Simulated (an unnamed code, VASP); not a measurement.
# Cross-check of TiO2 (Rutile) between VASP and the unnamed code

One calculation is typed for both programs; each brings its own data sets. How far apart do they land? The cell is taken from a series of runs on this material, whose earlier steps may have relaxed, scaled, displaced or heated it; both programs get it as it stands.

Main program and level: unnamed code; plane waves, with VASP 6.6.1 beside it; PBEsol.

## Step 1: The starting structure

It takes space group P4_2/mnm (No. 136, tetragonal). Conventional cell: a = 4.591 Å, b = 4.591 Å, c = 2.939 Å, α = 90.00°, β = 90.00°, γ = 90.00°. Ti has 6 O at 1.94 to 1.98 Å nearest. Nearest to O lie 3 Ti at 1.94 to 1.98 Å. Farther neighbours and most contacts between anions are not listed.

## Step 2: VASP: relaxation of cell and atoms, PBEsol

The relaxed volume is the usual yardstick between codes: in a stiff, nearly cubic crystal its relative difference is about their pressure difference at one cell divided by the bulk modulus.

Lines of VASP's logs that name or quote its potential files are left out.

Input file INCAR:

```
SYSTEM = TiO2
PREC = Accurate
ENCUT = 600
EDIFF = 1E-07
NELM = 120
ISMEAR = 0
SIGMA = 0.01
LREAL = .FALSE.
ALGO = Normal
GGA = PS
NBANDS = 30
LASPH = .TRUE.
LORBIT = 11
LWAVE = .FALSE.
LCHARG = .FALSE.
ISIF = 3
IBRION = 2
NSW = 80
EDIFFG = -0.005
GGA_COMPAT = .FALSE.
NELMIN = 4
EFERMI = MIDGAP
KPAR = 2
```

Input file POSCAR:

```
TiO2
1.0
    4.5912980000      0.0000000000      0.0000000000
    0.0000000000      4.5912980000      0.0000000000
    0.0000000000      0.0000000000      2.9392380000
Ti O
2 4
Direct
    0.0000000000      0.0000000000      0.0000000000
    0.5000000000      0.5000000000      0.5000000000
    0.3044008470      0.3044008470      0.0000000000
    0.1955991530      0.8044008470      0.5000000000
    0.6955991530      0.6955991530      0.0000000000
    0.8044008470      0.1955991530      0.5000000000
```

Input file KPOINTS:

```
Automatic mesh
0
Gamma
6 6 8
0 0 0
```

Potentials, in the order of the species: Ti_sv and O (PBE family, release 64).

Launch:

```console
> mpirun -np 2 vasp_std
```

Numbers of over 12 decimals in the logs are rounded to 6 here.

Output:

```text
[banner, memory and clock lines left out]
running    2 mpi-ranks, on    1 nodes
 distrk:  each k-point on    1 cores,    2 groups
 distr:  one band on    1 cores,    1 groups

 POSCAR found type information on POSCAR TiO
 POSCAR found :  2 types and       6 ions
|                                                                             |
|               ----> ADVICE to this user running VASP <----                  |
|                                                                             |
|     You enforced a specific xc type in the INCAR file but a different       |
|     [... a line on the potential file left out ...]
|     I HOPE YOU KNOW WHAT YOU ARE DOING!                                     |
|                                                                             |

 LDA part: xc-table for (Slater+PW92), standard interpolation
 POSCAR, INCAR and KPOINTS ok, starting setup
 FFT: planning ... GRIDC
 FFT: planning ... GRID_SOFT
 FFT: planning ... GRID
 WAVECAR not read
 entering main loop
       N       E                     dE             d eps       ncg     rms          rms(c)
DAV:   1     0.697197804674E+03    0.69720E+03   -0.26990E+04  3000   0.209E+03
DAV:   2     0.427416579254E+02   -0.65446E+03   -0.62306E+03  3208   0.583E+02
DAV:   3    -0.672879983692E+02   -0.11003E+03   -0.10810E+03  4492   0.212E+02
DAV:   4    -0.723757480444E+02   -0.50877E+01   -0.50801E+01  4154   0.461E+01
DAV:   5    -0.725755604985E+02   -0.19981E+00   -0.19977E+00  4102   0.770E+00    0.316E+01
DAV:   6    -0.566184201937E+02    0.15957E+02   -0.95078E+01  3682   0.965E+01    0.116E+01
DAV:   7    -0.563285931420E+02    0.28983E+00   -0.13955E+01  3598   0.312E+01    0.841E+00
DAV:   8    -0.563382383037E+02   -0.96452E-02   -0.40006E+00  3566   0.201E+01    0.464E+00
DAV:   9    -0.561005400321E+02    0.23770E+00   -0.14453E+00  3574   0.117E+01    0.108E+00
DAV:  10    -0.561106086129E+02   -0.10069E-01   -0.11470E-01  3720   0.264E+00    0.529E-01
DAV:  11    -0.561063470644E+02    0.42615E-02   -0.18156E-02  3490   0.103E+00    0.783E-02
DAV:  12    -0.561065498110E+02   -0.20275E-03   -0.14000E-03  3300   0.398E-01    0.156E-01
DAV:  13    -0.561063353509E+02    0.21446E-03   -0.73928E-04  3688   0.266E-01    0.293E-02
DAV:  14    -0.561063350017E+02    0.34923E-06   -0.40450E-05  3660   0.559E-02    0.102E-02
DAV:  15    -0.561063356999E+02   -0.69819E-06   -0.50631E-06  4458   0.146E-02    0.372E-03
DAV:  16    -0.561063355921E+02    0.10779E-06   -0.85016E-07  3054   0.636E-03    0.187E-03
DAV:  17    -0.561063355947E+02   -0.25620E-08   -0.11954E-07  1930   0.417E-03
   1 F= -.56106336E+02 E0= -.56106336E+02  d E =-.561063E+02
 curvature:   0.00 expect dE= 0.000E+00 dE for cont linesearch  0.000E+00
 trial: gam= 0.00000 g(F)=  0.588E-04 g(S)=  0.654E-03 ort = 0.000E+00 (trialstep = 0.100E+01)
 search vector abs. value=  0.713E-03
 bond charge predicted
       N       E                     dE             d eps       ncg     rms          rms(c)
DAV:   1    -0.561106856598E+02   -0.43501E-02   -0.16794E-01  3988   0.432E+00    0.631E-01
DAV:   2    -0.561069467577E+02    0.37389E-02   -0.16542E-02  3700   0.119E+00    0.265E-01
DAV:   3    -0.561060925089E+02    0.85425E-03   -0.62971E-03  3296   0.505E-01    0.707E-02
DAV:   4    -0.561061037072E+02   -0.11198E-04   -0.12268E-03  4150   0.179E-01    0.572E-02
DAV:   5    -0.561061309037E+02   -0.27196E-04   -0.70360E-05  3530   0.811E-02    0.319E-02
DAV:   6    -0.561061850196E+02   -0.54116E-04   -0.12733E-04  4846   0.486E-02    0.191E-02
DAV:   7    -0.561061882644E+02   -0.32448E-05   -0.71078E-06  3622   0.198E-02    0.922E-03
DAV:   8    -0.561061886048E+02   -0.34037E-06   -0.29484E-06  3768   0.149E-02    0.977E-04
DAV:   9    -0.561061884111E+02    0.19368E-06   -0.44734E-07  3166   0.403E-03    0.109E-03
DAV:  10    -0.561061884719E+02   -0.60732E-07   -0.45319E-08  1536   0.173E-03
   2 F= -.56106188E+02 E0= -.56106188E+02  d E =0.147123E-03
 trial-energy change:    0.000147  1 .order    0.000142   -0.000713    0.000996
 step:   0.4125(harm=  0.4170)  dis= 0.00025  next Energy=   -56.106482 (dE=-0.147E-03)
 bond charge predicted
       N       E                     dE             d eps       ncg     rms          rms(c)
DAV:   1    -0.561080333496E+02   -0.18449E-02   -0.57986E-02  3992   0.253E+00    0.371E-01
DAV:   2    -0.561067299236E+02    0.13034E-02   -0.56731E-03  3684   0.695E-01    0.156E-01
DAV:   3    -0.561064345093E+02    0.29541E-03   -0.21631E-03  3274   0.298E-01    0.402E-02
DAV:   4    -0.561064437463E+02   -0.92370E-05   -0.41783E-04  4094   0.102E-01    0.335E-02
DAV:   5    -0.561064550696E+02   -0.11323E-04   -0.23671E-05  3536   0.476E-02    0.188E-02
DAV:   6    -0.561064781384E+02   -0.23069E-04   -0.43471E-05  4914   0.286E-02    0.111E-02
DAV:   7    -0.561064802048E+02   -0.20664E-05   -0.23774E-06  3590   0.118E-02    0.517E-03
DAV:   8    -0.561064810673E+02   -0.86251E-06   -0.94159E-07  3704   0.830E-03    0.623E-04
DAV:   9    -0.561064812540E+02   -0.18671E-06   -0.13683E-07  2120   0.241E-03    0.676E-04
DAV:  10    -0.561064812322E+02    0.21809E-07   -0.27245E-08  1518   0.123E-03
   3 F= -.56106481E+02 E0= -.56106481E+02  d E =-.145638E-03
 curvature:  -0.21 expect dE=-0.728E-06 dE for cont linesearch -0.597E-09
 trial: gam= 0.00290 g(F)=  0.745E-06 g(S)=  0.275E-05 ort = 0.143E-05 (trialstep = 0.882E+00)
 search vector abs. value=  0.351E-05
 reached required accuracy - stopping structural energy minimisation
```

From OUTCAR (step 2):

```text
ion  position               nearest neighbor table
   1  0.000  0.000  0.000-   4 1.94   6 1.94   4 1.94   6 1.94   5 1.98   3 1.98
   2  0.500  0.500  0.500-   3 1.94   5 1.94   3 1.94   5 1.94   4 1.98   6 1.98
   3  0.304  0.304  0.000-   2 1.94   2 1.94   1 1.98
   4  0.196  0.804  0.500-   1 1.94   1 1.94   2 1.98
   5  0.696  0.696  0.000-   2 1.94   2 1.94   1 1.98
   6  0.804  0.196  0.500-   1 1.94   1 1.94   2 1.98

  LATTYP: Found a simple tetragonal cell.
 ALAT       =     4.5912980000
 C/A-ratio  =     0.6401758283

 Subroutine GETGRP returns: Found 16 space group operations
 (whereof  8 operations were pure point group operations)

The static configuration has the point symmetry D_2h.
 The point group associated with its full space group is D_4h.

 Found     50 irreducible k-points:

   k-points           NKPTS =     50   k-points in BZ     NKDIM =     50   number of bands    NBANDS=     30

   dimension x,y,z NGX =    40 NGY =   40 NGZ =   24
   dimension x,y,z NGXF=    80 NGYF=   80 NGZF=   48

   ENCUT  =  600.0 eV  44.10 Ry    6.64 a.u.   9.17  9.17  5.87*2*pi/ulx,y,z

   NELECT =      48.0000    total number of electrons

 k-points in reciprocal lattice and weights: Automatic mesh
   0.00000000  0.00000000  0.00000000       0.003
   0.16666667  0.00000000  0.00000000       0.014
   0.33333333  0.00000000  0.00000000       0.014
   0.50000000  0.00000000  0.00000000       0.007
   0.16666667  0.16666667  0.00000000       0.014
   0.33333333  0.16666667  0.00000000       0.028
   0.50000000  0.16666667  0.00000000       0.014
   0.33333333  0.33333333  0.00000000       0.014
   0.50000000  0.33333333  0.00000000       0.014
[...]
0.50000000  0.33333333  0.50000000       0.014
   0.50000000  0.50000000  0.50000000       0.003

 average (electrostatic) potential at core
       1 -75.9268       2 -75.9268       3 -69.2483       4 -69.2483       5 -69.2483
       6 -69.2483

 E-fermi :   5.7021

 k-point     1 :       0.0000    0.0000    0.0000
  band No.  band energies     occupation
    ...
     20       2.8136      2.00000
     21       4.0978      2.00000
     22       4.3278      2.00000
     23       4.3278      2.00000
     24       4.7854      2.00000
     25       6.6189      0.00000
     26       6.8971      0.00000
     27       7.1937      0.00000
     28       7.2903      0.00000
     29       7.2903      0.00000
    ...

 k-point     2 :       0.1667    0.0000    0.0000
  band No.  band energies     occupation
    ...
     20       2.8262      2.00000
     21       3.8211      2.00000
     22       3.9175      2.00000
     23       4.1024      2.00000
     24       4.6851      2.00000
     25       6.7748      0.00000
     26       7.0969      0.00000
     27       7.3994      0.00000
     28       7.4024      0.00000
     29       7.4476      0.00000
    ...

 k-point     3 :       0.3333    0.0000    0.0000
  band No.  band energies     occupation
    ...
     20       2.7390      2.00000
     21       2.9120      2.00000
     22       3.5253      2.00000
     23       3.8790      2.00000
     24       4.3771      2.00000
     25       7.0748      0.00000
     26       7.3232      0.00000
     27       7.6535      0.00000
     28       7.7292      0.00000
     29       7.8534      0.00000
    ...

  Total       -0.0111469     -0.0111469      0.0096562      0.0000000      0.0000000      0.0000000
  in kB       -0.2877905     -0.2877905      0.2493043      0.0000000      0.0000000      0.0000000
  external PRESSURE =      -0.1087589 kB  Pullay stress =       0.0000000 kB

  energy-cutoff  :      600.00
  volume of cell :       62.06
      direct lattice vectors                 reciprocal lattice vectors
     4.593210241 -0.000000000  0.000000000     0.217712656  0.000000000  0.000000000
    -0.000000000  4.593210241  0.000000000     0.000000000  0.217712656  0.000000000
     0.000000000  0.000000000  2.941412524     0.000000000  0.000000000  0.339972714

 POSITION                                       TOTAL-FORCE (eV/Angst)
 -----------------------------------------------------------------------------------
      0.00000     -0.00000      0.00000         0.000000     -0.000000     -0.000000
      2.29661      2.29661      1.47071         0.000000     -0.000000     -0.000000
      1.39793      1.39793      0.00000        -0.001389     -0.001389      0.000000
      0.89867      3.69454      1.47071         0.001389     -0.001389     -0.000000
      3.19528      3.19528      0.00000         0.001389      0.001389     -0.000000
      3.69454      0.89867      1.47071        -0.001389      0.001389     -0.000000
 -----------------------------------------------------------------------------------
    total drift:                                0.000000      0.000000     -0.000000

  FREE ENERGIE OF THE ION-ELECTRON SYSTEM (eV)
  ---------------------------------------------------
  free  energy   TOTEN  =       -56.1064812322 eV

  energy  without entropy=      -56.1064812322  energy(sigma->0) =      -56.10648123

 reached required accuracy - stopping structural energy minimisation

 total charge
# of ion       s       p       d       tot
------------------------------------------
    1        2.227   6.311   1.738  10.275
    2        2.227   6.311   1.738  10.275
    3        1.564   3.487   0.000   5.051
    4        1.564   3.487   0.000   5.051
    5        1.564   3.487   0.000   5.051
    6        1.564   3.487   0.000   5.051
--------------------------------------------------
tot         10.710  26.569   3.476  40.755

[... 3 further parts left out ...]
```

CONTCAR:

```
TiO2
   1.00000000000000
     4.5932102408901301   -0.0000000000000000    0.0000000000000000
    -0.0000000000000000    4.5932102408901301    0.0000000000000000
     0.0000000000000000    0.0000000000000000    2.9414125235594328
  Ti              O
     2     4
Direct
     0.0000000000000000    0.0000000000000000    0.0000000000000000
     0.5000000000000000    0.5000000000000000    0.5000000000000000
     0.3043472643164545    0.3043472643164545    0.0000000000000000
     0.1956527356835454    0.8043472643164546    0.5000000000000000
     0.6956527356835454    0.6956527356835454    0.0000000000000000
     0.8043472643164546    0.1956527356835454    0.5000000000000000
```

[end of part 1 of 2]

[Lines on the potential files, build, host, timing and source positions are cut from VASP's logs without a mark.]

[Logs are printed without paths, hosts, clocks, repeated set-up lines and the standing remarks that a program may print on its own settings, such as how far it seeks lower states.]

[Hosts, paths, dates, database ids (printed as entryN), source tags and the programs' standing remarks are cut or masked in the printed files.]

[VASP runs that did not converge can be left out without a line of their own.]
